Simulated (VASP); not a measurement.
# ReB2 (P6_3/mmc) in VASP: a series of runs

Runs on ReB2. Level: r2SCAN. Tasks: single point.

All numbers are computed with VASP 6.6.1; they aren't measurements. Logs are shortened: lines on timing, memory, paths and dates and some standing lists are left out, and cuts for length are marked.

### Step 1. The cell of the first run

Symmetry: P6_3/mmc, No. 194, hexagonal system. The conventional cell has a = 2.834 Å, b = 2.834 Å, c = 7.355 Å, α = 90.00°, β = 90.00°, γ = 120.00°. Re (site symmetry -6m2) has 8 B at 2.19 to 2.21 Å and 6 Re at 2.83 Å within 2.9 Å. B (site symmetry 3m) has 3 B at 1.78 Å and 4 Re at 2.19 to 2.21 Å within 2.4 Å.

### Step 2. Single point, r2SCAN (8.53 Å³/atom)

Input file POSCAR:

```
ReB2
1.0
    2.8342437815      0.0000000000      0.0000000000
   -1.4171218907      2.4545271153      0.0000000000
    0.0000000000      0.0000000000      7.3553620411
Re B
2 4
Direct
    0.3333333333      0.6666666667      0.2500000000
    0.6666666667      0.3333333333      0.7500000000
    0.3333333333      0.6666666667      0.5476656087
    0.6666666667      0.3333333333      0.0476656087
    0.3333333333      0.6666666667      0.9523343913
    0.6666666667      0.3333333333      0.4523343913
```

Input file INCAR.step1:

```
PREC     = Accurate       # precision mode
ENCUT    = 520            # plane-wave cutoff, eV
ISMEAR   = 0              # smearing method
SIGMA    = 0.1            # smearing width, eV
LREAL    = F              # projectors in reciprocal space
LASPH    = T              # aspherical terms in the spheres
NELM     = 80             # most SCF steps
NBANDS   = 22             # bands
GGA      = PE             # functional
ALGO     = Normal         # electronic algorithm
EDIFF    = 1E-4           # SCF threshold, eV
LWAVE    = T              # write WAVECAR
LCHARG   = F              # write CHGCAR
```

Input file INCAR.step2:

```
PREC     = Accurate       # precision mode
ENCUT    = 520            # plane-wave cutoff, eV
EDIFF    = 1E-6           # SCF threshold, eV
ISMEAR   = 0              # smearing method
SIGMA    = 0.1            # smearing width, eV
LREAL    = F              # projectors in reciprocal space
LASPH    = T              # aspherical terms in the spheres
NELM     = 80             # most SCF steps
ALGO     = Normal         # electronic algorithm
ISIF     = 2              # what is computed and relaxed
LWAVE    = F              # write WAVECAR
LCHARG   = F              # write CHGCAR
METAGGA  = R2SCAN         # meta-GGA
LMIXTAU  = T            
NBANDS   = 22             # bands
ISTART   = 1
```

Input file KPOINTS:

```
regular mesh
0
Gamma
  15 15 6
```

Potentials or basis: VASP PAW PBE potentials, release 64 (Re, B).

The run is started by

```sh
$ cat potpaw_PBE.64/Re/POTCAR potpaw_PBE.64/B/POTCAR > POTCAR
$ cp INCAR.step1 INCAR
$ mpirun -np 1 vasp_std > vasp.out
$ cp INCAR.step2 INCAR
$ mpirun -np 1 vasp_std > vasp.out
```

OUTCAR:

```text
PREC = Accurate
   ENCUT = 520
   EDIFF = 1E-6
   ISMEAR = 0
   LREAL = F
   LASPH = T
   NELM = 80
   ISIF = 2
   METAGGA = R2SCAN
   ISTART = 1

 ion  position               nearest neighbor table
   1  0.333  0.667  0.250-   3 2.19   5 2.19   4 2.21   6 2.21   4 2.21   6 2.21   4 2.21   6 2.21

   2  0.667  0.333  0.750-   4 2.19   6 2.19   3 2.21   5 2.21   3 2.21   5 2.21   5 2.21   3 2.21

   3  0.333  0.667  0.548-   6 1.78   6 1.78   6 1.78   1 2.19   2 2.21   2 2.21   2 2.21
   4  0.667  0.333  0.048-   5 1.78   5 1.78   5 1.78   2 2.19   1 2.21   1 2.21   1 2.21
   5  0.333  0.667  0.952-   4 1.78   4 1.78   4 1.78   1 2.19   2 2.21   2 2.21   2 2.21
   6  0.667  0.333  0.452-   3 1.78   3 1.78   3 1.78   2 2.19   1 2.21   1 2.21   1 2.21

  LATTYP: Found a hexagonal cell.
 ALAT       =     2.8342437815
 C/A-ratio  =     2.5951762121

  Lattice vectors:

 A1 = (   2.8342437815,   0.0000000000,   0.0000000000)
 A2 = (  -1.4171218907,   2.4545271153,   0.0000000000)
 A3 = (   0.0000000000,   0.0000000000,   7.3553620411)

Analysis of symmetry for initial positions (statically):
=====================================================================
 Subroutine PRICEL returns:
 Original cell was already a primitive cell.

 Routine SETGRP: Setting up the symmetry group for a
 hexagonal supercell.

 Subroutine GETGRP returns: Found 24 space group operations
 (whereof 12 operations were pure point group operations)
 out of a pool of 24 trial point group operations.

The static configuration has the point symmetry D_3d.
 The point group associated with its full space group is D_6h.

Analysis of symmetry for dynamics (positions and initial velocities):
=====================================================================
 Subroutine PRICEL returns:
 Original cell was already a primitive cell.

 Routine SETGRP: Setting up the symmetry group for a
 hexagonal supercell.

 Subroutine GETGRP returns: Found 24 space group operations
 (whereof 12 operations were pure point group operations)
 out of a pool of 24 trial point group operations.

The dynamic configuration has the point symmetry D_3d.
 The point group associated with its full space group is D_6h.

 Subroutine INISYM returns: Found 24 space group operations
 (whereof 12 operations are pure point group operations),
 and found     1 'primitive' translations

----------------------------------------------------------------------------------------

                                     Primitive cell

  volume of cell :      51.1693

  direct lattice vectors                    reciprocal lattice vectors
     2.834243782  0.000000000  0.000000000     0.352827801  0.203705226  0.000000000
    -1.417121891  2.454527115  0.000000000     0.000000000  0.407410451  0.000000000
     0.000000000  0.000000000  7.355362041     0.000000000  0.000000000  0.135955238

  length of vectors
     2.834243782  2.834243781  7.355362041     0.407410451  0.407410451  0.135955238

  position of ions in fractional coordinates (direct lattice)
     0.333333333  0.666666667  0.250000000
     0.666666667  0.333333333  0.750000000
     0.333333333  0.666666667  0.547665609
     0.666666667  0.333333333  0.047665609
     0.333333333  0.666666667  0.952334391
     0.666666667  0.333333333  0.452334391

  ion indices of the primitive-cell ions
   primitive index   ion index
                 1           1
                 2           2
                 3           3
                 4           4
                 5           5
                 6           6

----------------------------------------------------------------------------------------

 KPOINTS: regular mesh

Automatic generation of k-mesh.
 Grid dimensions read from file:
 generate k-points for:   15   15    6

 Generating k-lattice:

  Cartesian coordinates                     Fractional coordinates (reciprocal lattice)
     0.023521853  0.013580348  0.000000000     0.066666667  0.000000000  0.000000000
     0.000000000  0.027160697  0.000000000     0.000000000  0.066666667  0.000000000
     0.000000000  0.000000000  0.022659206     0.000000000  0.000000000  0.166666667

  Length of vectors
     0.027160697  0.027160697  0.022659206

  Shift w.r.t. Gamma in fractional coordinates (k-lattice)
     0.000000000  0.000000000  0.000000000

 Subroutine IBZKPT returns following result:
 ===========================================

 Found    108 irreducible k-points:

 Following reciprocal coordinates:
            Coordinates               Weight
  0.000000  0.000000  0.000000      1.000000
  0.066667 -0.000000  0.000000      6.000000
  0.133333 -0.000000  0.000000      6.000000
  0.200000  0.000000  0.000000      6.000000
  0.266667 -0.000000  0.000000      6.000000
  0.333333  0.000000  0.000000      6.000000
[... 16 lines left out ...]
  0.333333  0.200000  0.000000     12.000000
  0.400000  0.200000  0.000000      6.000000
 [... further k-points ...]
   k-points           NKPTS =    108   k-points in BZ     NKDIM =    108   number of bands    NBANDS=     22
   number of dos      NEDOS =    301   number of ions     NIONS =      6
   total plane-waves  NPLWV =  32256
   dimension x,y,z NGX =    24 NGY =   24 NGZ =   56
   dimension x,y,z NGXF=    48 NGYF=   48 NGZF=  112
   ions per type =               2   4
   NGX,Y,Z   is equivalent  to a cutoff of  14.08, 14.08, 12.66 a.u.
   NGXF,Y,Z  is equivalent  to a cutoff of  28.15, 28.15, 25.31 a.u.
 SYSTEM =  unknown system
   PREC   = accura    normal or accurate (medium, high low for compatibility)
   ISTART =      1    job   : 0-new  1-cont  2-samecut
   ICHARG =      0    charge: 1-file 2-atom 10-const
   ISPIN  =      1    spin polarized calculation?
   LNONCOLLINEAR =      F non collinear calculations
   LSORBIT =      F    spin-orbit coupling
   LASPH  =      T    aspherical Exc in radial PAW
   ENCUT  =  520.0 eV  38.22 Ry    6.18 a.u.   5.27  5.27 13.68*2*pi/ulx,y,z
   NELM   =     80;   NELMIN=  2; NELMDL=  0     # of ELM steps
   EDIFF  = 0.1E-05   stopping-criterion for ELM
   LREAL  =      F    real-space projection
   EDIFFG = 0.1E-04   stopping-criterion for IOM
   NSW    =      0    number of steps for IOM
   IBRION =     -1    ionic relax: 0-MD 1-quasi-New 2-CG
   NFREE  =      0    steps in history (QN), initial steepest desc. (CG)
   ISIF   =      2    stress and relaxation
   ISYM   =      2    0-nonsym 1-usesym 2-fastsym
   POTIM  = 0.5000    time-step for ionic-motion
   TEBEG  =    0.0;   TEEND  =   0.0 temperature during run
   PSTRESS=    0.0 pullay stress
   NELECT =      26.0000    total number of electrons
   NUPDOWN=      -1.0000    fix difference up-down
   EMIN   =  10.00;   EMAX   =-10.00  energy-range for DOS
   EFERMI =   0.00;   METHOD = LEGACY
   ISMEAR =     0;   SIGMA  =   0.10  broadening in eV -4-tet -1-fermi 0-gaus
   EFERMI_NEDOS =   21; number of points for ismear=-14 and -15
   IALGO  =     38    algorithm
   IMIX   =      4    mixing-type and parameters
     AMIX     =   0.40;   BMIX     =  1.00
     AMIX_MAG =   1.60;   BMIX_MAG =  1.00
  volume/ion in A,a.u.               =       8.53        57.55
  Fermi-wavevector in a.u.,A,eV,Ry     =   1.306360  2.468663 23.219387  1.706577
  Thomas-Fermi vector in A             =   2.437167
   LORBIT       =      0    0 simple, 1 ext, 2 COOP (PROOUT), +10 PAW based schemes
   METAGGA = R2SCAN    functional components
   LHFCALC =     F    Hartree Fock is set to
   AEXX    =    0.0000 exact exchange contribution
   IVDW    =     0    specifies the selected vdW correction
   LEPSILON=     F    determine dielectric tensor
   LRPA    =     F    only Hartree local field effects (RPA)
 non-spin polarized calculation
 Gauss-broadening in eV      SIGMA  =   0.10
  energy-cutoff  :      520.00
  volume of cell :       51.17
 maximum number of plane-waves:      1396
 NGX is ok and might be reduce to    24
   NGX = 11   NGY = 11   NGZ = 27

 number of electron      26.0000001 magnetization

 Free energy of the ion-electron system (eV)
  ---------------------------------------------------
  ext. energy  EPLUGINS =         0.00000000
  ---------------------------------------------------
  free energy    TOTEN  =      -136.65012226 eV

  energy without entropy =     -136.64528889  energy(sigma->0) =     -136.64770557

 E-fermi :   8.6743     XC(G=0): -14.5315

 val. band max:        8.6726539992   @ k =   0.2000   0.2000   0.3333
 cond. band min:       8.6879832307   @ k =   0.0000   0.0000   0.1667
 fundamental gap:      0.0153292315
 Fermi energy:         8.6742963621

 k-point     1 :       0.0000    0.0000    0.0000
  band No.  band energies     occupation
      1      -6.9186      2.00000
      2      -4.4895      2.00000
      3      -2.2488      2.00000
      4       0.9502      2.00000
      5       4.6077      2.00000
      6       4.8306      2.00000
[... 14 lines left out ...]
     21      16.0427      0.00000
     22      16.0427      0.00000

 k-point     2 :       0.0667   -0.0000    0.0000
  band No.  band energies     occupation
      1      -6.8110      2.00000
      2      -4.4302      2.00000
      3      -2.0867      2.00000
      4       1.0915      2.00000
      5       4.5184      2.00000
      6       4.5662      2.00000
[... 14 lines left out ...]
     21      16.0387      0.00000
     22      16.3709      0.00000

 k-point     3 :       0.1333   -0.0000    0.0000
  band No.  band energies     occupation
      1      -6.4944      2.00000
      2      -4.2527      2.00000
      3      -1.6237      2.00000
      4       1.4836      2.00000
      5       3.8073      2.00000
      6       4.3094      2.00000
[... 14 lines left out ...]
     21      15.9565      0.00000
     22      17.2707      0.00000
[... 476 lines left out ...]
 k-point    23 :       0.3333    0.2000    0.0000
  band No.  band energies     occupation
      1      -2.5156      2.00000
      2      -1.6342      2.00000
      3       0.0289      2.00000
      4       0.0654      2.00000
      5       1.7303      2.00000
      6       1.8700      2.00000
[... 14 lines left out ...]
     21      17.6420      0.00000
     22      18.2601      0.00000

 k-point    24 :       0.4000    0.2000    0.0000
  band No.  band energies     occupation
      1      -1.9193      2.00000
      2      -0.9788      2.00000
      3      -0.6817      2.00000
      4      -0.5551      2.00000
      5       1.7368      2.00000
      6       1.7784      2.00000
[... 14 lines left out ...]
     21      18.3544      0.00000
     22      18.4918      0.00000

 [... further k-points ...]

------------------------ aborting loop because EDIFF is reached ----------------------------------------

  FORCE on cell =-STRESS in cart. coord.  units (eV):
  Direction    XX          YY          ZZ          XY          YZ          ZX
  --------------------------------------------------------------------------------------
  -------------------------------------------------------------------------------------
  Total        8.3558350      8.3558350      8.8057097      0.0000000     -0.0000000      0.0000000
  in kB      261.6322917    261.6322917    275.7184688      0.0000000     -0.0000000      0.0000000
  external PRESSURE =     266.3276841 kB  Pullay stress =       0.0000000 kB

 VOLUME and BASIS-vectors are now :
 -----------------------------------------------------------------------------
  energy-cutoff  :      520.00
  volume of cell :       51.17
      direct lattice vectors                 reciprocal lattice vectors
     2.834243782  0.000000000  0.000000000     0.352827801  0.203705226  0.000000000
    -1.417121891  2.454527115  0.000000000     0.000000000  0.407410451  0.000000000
     0.000000000  0.000000000  7.355362041     0.000000000  0.000000000  0.135955238

 POSITION                                       TOTAL-FORCE (eV/Angst)
 -----------------------------------------------------------------------------------
     -0.00000      1.63635      1.83884        -0.000000     -0.000000      0.000000
      1.41712      0.81818      5.51652         0.000000      0.000000      0.000000
     -0.00000      1.63635      4.02828         0.000000      0.000000     -0.029055
      1.41712      0.81818      0.35060        -0.000000     -0.000000     -0.029055
     -0.00000      1.63635      7.00476         0.000000     -0.000000      0.029055
      1.41712      0.81818      3.32708         0.000000     -0.000000      0.029055
 -----------------------------------------------------------------------------------
    total drift:                                0.000000     -0.000000      0.000000

  FREE ENERGIE OF THE ION-ELECTRON SYSTEM (eV)
  ---------------------------------------------------
  free  energy   TOTEN  =      -136.6501222612 eV

  energy  without entropy=     -136.6452888853  energy(sigma->0) =     -136.64770557
```

Wall time 6.7 min (1 thread of Intel Xeon Platinum 8259CL at 2.50GHz (Skylake/Cascade Lake), shared host); peak memory 0.25 GiB.

Results:

```
Free energy            : -136.6501 eV
Pressure               : 26.6 GPa
Largest force          : 0.029 eV/Å
Band gap on the k mesh : zero (bands 13 and 14 overlap by 3.29 eV)
```

Forces in eV/Å, atoms in the order of the input:
```
Re   0.000  0.000  0.000
Re   0.000  0.000  0.000
B    0.000  0.000 -0.029
B    0.000  0.000 -0.029
B    0.000  0.000  0.029
B    0.000  0.000  0.029
```

Caveat: the cell stands under pressure; the PAW data sets were made with another functional, which shifts forces and pressure a little; spin-orbit coupling is left out, which moves the levels of the heavy elements.

(Continued in part 2 of 2.)
